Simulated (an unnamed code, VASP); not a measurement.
This is a calculation of Mg6VCd for the unnamed code.

Contents of input.yaml:

```yaml
crystal:
  lattice:
    - [5.005011, 0.0, 0.0]
    - [0.0, 3.1187045, 5.435419]
    - [0.0, -3.1187045, 5.435419]
  atoms:
    - { symbol: Cd, position: [0.5, 0.665783, 0.665783] }
    - { symbol: V, position: [0.5, 0.167202, 0.167202], spin: 2.0 }
    - { symbol: Mg, position: [0.0, 0.83312, 0.83312] }
    - { symbol: Mg, position: [0.0, 0.327782, 0.327782] }
    - { symbol: Mg, position: [0.0, 0.32802, 0.844388] }
    - { symbol: Mg, position: [0.0, 0.844388, 0.32802] }
    - { symbol: Mg, position: [0.5, 0.169515, 0.664185] }
    - { symbol: Mg, position: [0.5, 0.664185, 0.169515] }
hamiltonian:
  xc: pbe
  pseudopotentials: { kind: paw }
magnetization:
  spin_polarized: true
kpoints:
  mp_grid: { grid: [6, 5, 5] }
scf:
  occupations: { method: gaussian, width: 0.1 }
output:
  forces: true
  stress: true
  eigenvalues: true
```

Potentials or basis: unnamed-code PAW.

Run with:

```sh
$ dft run input.yaml --threads 4 --pin off --max-ram 11264MiB --backend cpu --events-out ev --progress --plain --runs-dir out
```

**Question.** Translate it to VASP 6.6.1. Potentials there: VASP PAW PBE potentials, release 64 (Cd, V_sv, Mg).

**Answer.** As run (the cutoff follows the program's own potentials):

INCAR

```
SYSTEM = Mg6VCd
PREC = Accurate ; ENCUT = 520
EDIFF = 1E-6 ; ISMEAR = 0
SIGMA = 0.1 ; LREAL = .False.
LASPH = .True. ; NELM = 120
ALGO = Fast ; ISIF = 2
LWAVE = .False. ; LCHARG = .False.
ISPIN = 2 ; MAGMOM = 0 2 0 0 0 0 0 0
LORBIT = 11 ; LMAXMIX = 4
GGA = PE
```

The input KPOINTS:

```
regular mesh
0
Gamma
  6 5 5
  0 0 0
```

POSCAR

```
Mg6VCd
1.0
    5.0050110000      0.0000000000      0.0000000000
    0.0000000000      3.1187045000      5.4354190000
    0.0000000000     -3.1187045000      5.4354190000
Cd V Mg
1 1 6
Cartesian
    2.5025055000      0.0000000000      7.2376191362
    2.5025055000      0.0000000000      1.8176258553
    0.0000000000      0.0000000000      9.0567125546
    0.0000000000      0.0000000000      3.5632650213
    0.0000000000     -1.6103992053      6.3725287190
    0.0000000000      1.6103992053      6.3725287190
    2.5025055000     -1.5427295550      4.5315088203
    2.5025055000      1.5427295550      4.5315088203
```

Potentials or basis: VASP PAW PBE potentials, release 64 (Cd, V_sv, Mg).

Run with:

```console
$ cat potpaw_PBE.64/Cd/POTCAR potpaw_PBE.64/V_sv/POTCAR potpaw_PBE.64/Mg/POTCAR > POTCAR
$ mpirun -np 1 vasp_std > vasp.out
```

Both were run:

|  | VASP | unnamed code | unnamed code less VASP |
| --- | --- | --- | --- |
| gap on the k mesh at the Fermi level (eV) | none | none | - |
| pressure (GPa) | 0.1 | 0.1 | +0.06 |
| largest component of the traceless stress (GPa) | 0.29 | 0.30 | +0.002 |
| rms of the force components (eV/Å) | 0.008 | 0.009 | +0.0008 |
| net moment per atom (μB) | 0.41 | 0.41 | -0.001 |
| size of the moment on the site where the two differ most (μB) | 2.61 | 2.74 | +0.129 |

Site moments also hang on the region over which each program counts them. Atom by atom the forces differ by 0.001 eV/Å (rms over components). A gap of «none» marks a metal or a gap that the smearing closes. With one functional, cell and mesh, what is left measures potentials, basis and numerics. The two sets of potentials don't hold the same shells in valence.

Cost of the runs:

|  | unnamed code | VASP |
| --- | --- | --- |
| wall time | 22 s | not given |
| run on | 4 threads | 1 core |
| processor | Arm Neoverse V1 | Intel Xeon Platinum 8259CL (Skylake/Cascade Lake) |
| launch command | `dft run input.yaml --threads 4 --pin off --max-ram 11264MiB --backend cpu --events-out ev --progress --plain --runs-dir out` | `mpirun -np 1 vasp_std > vasp.out` |

Each time is that of a single run on a shared host, so it is rough. A run may also have computed things that aren't shown. The unnamed code was a development build. These times show the scale of the cost.
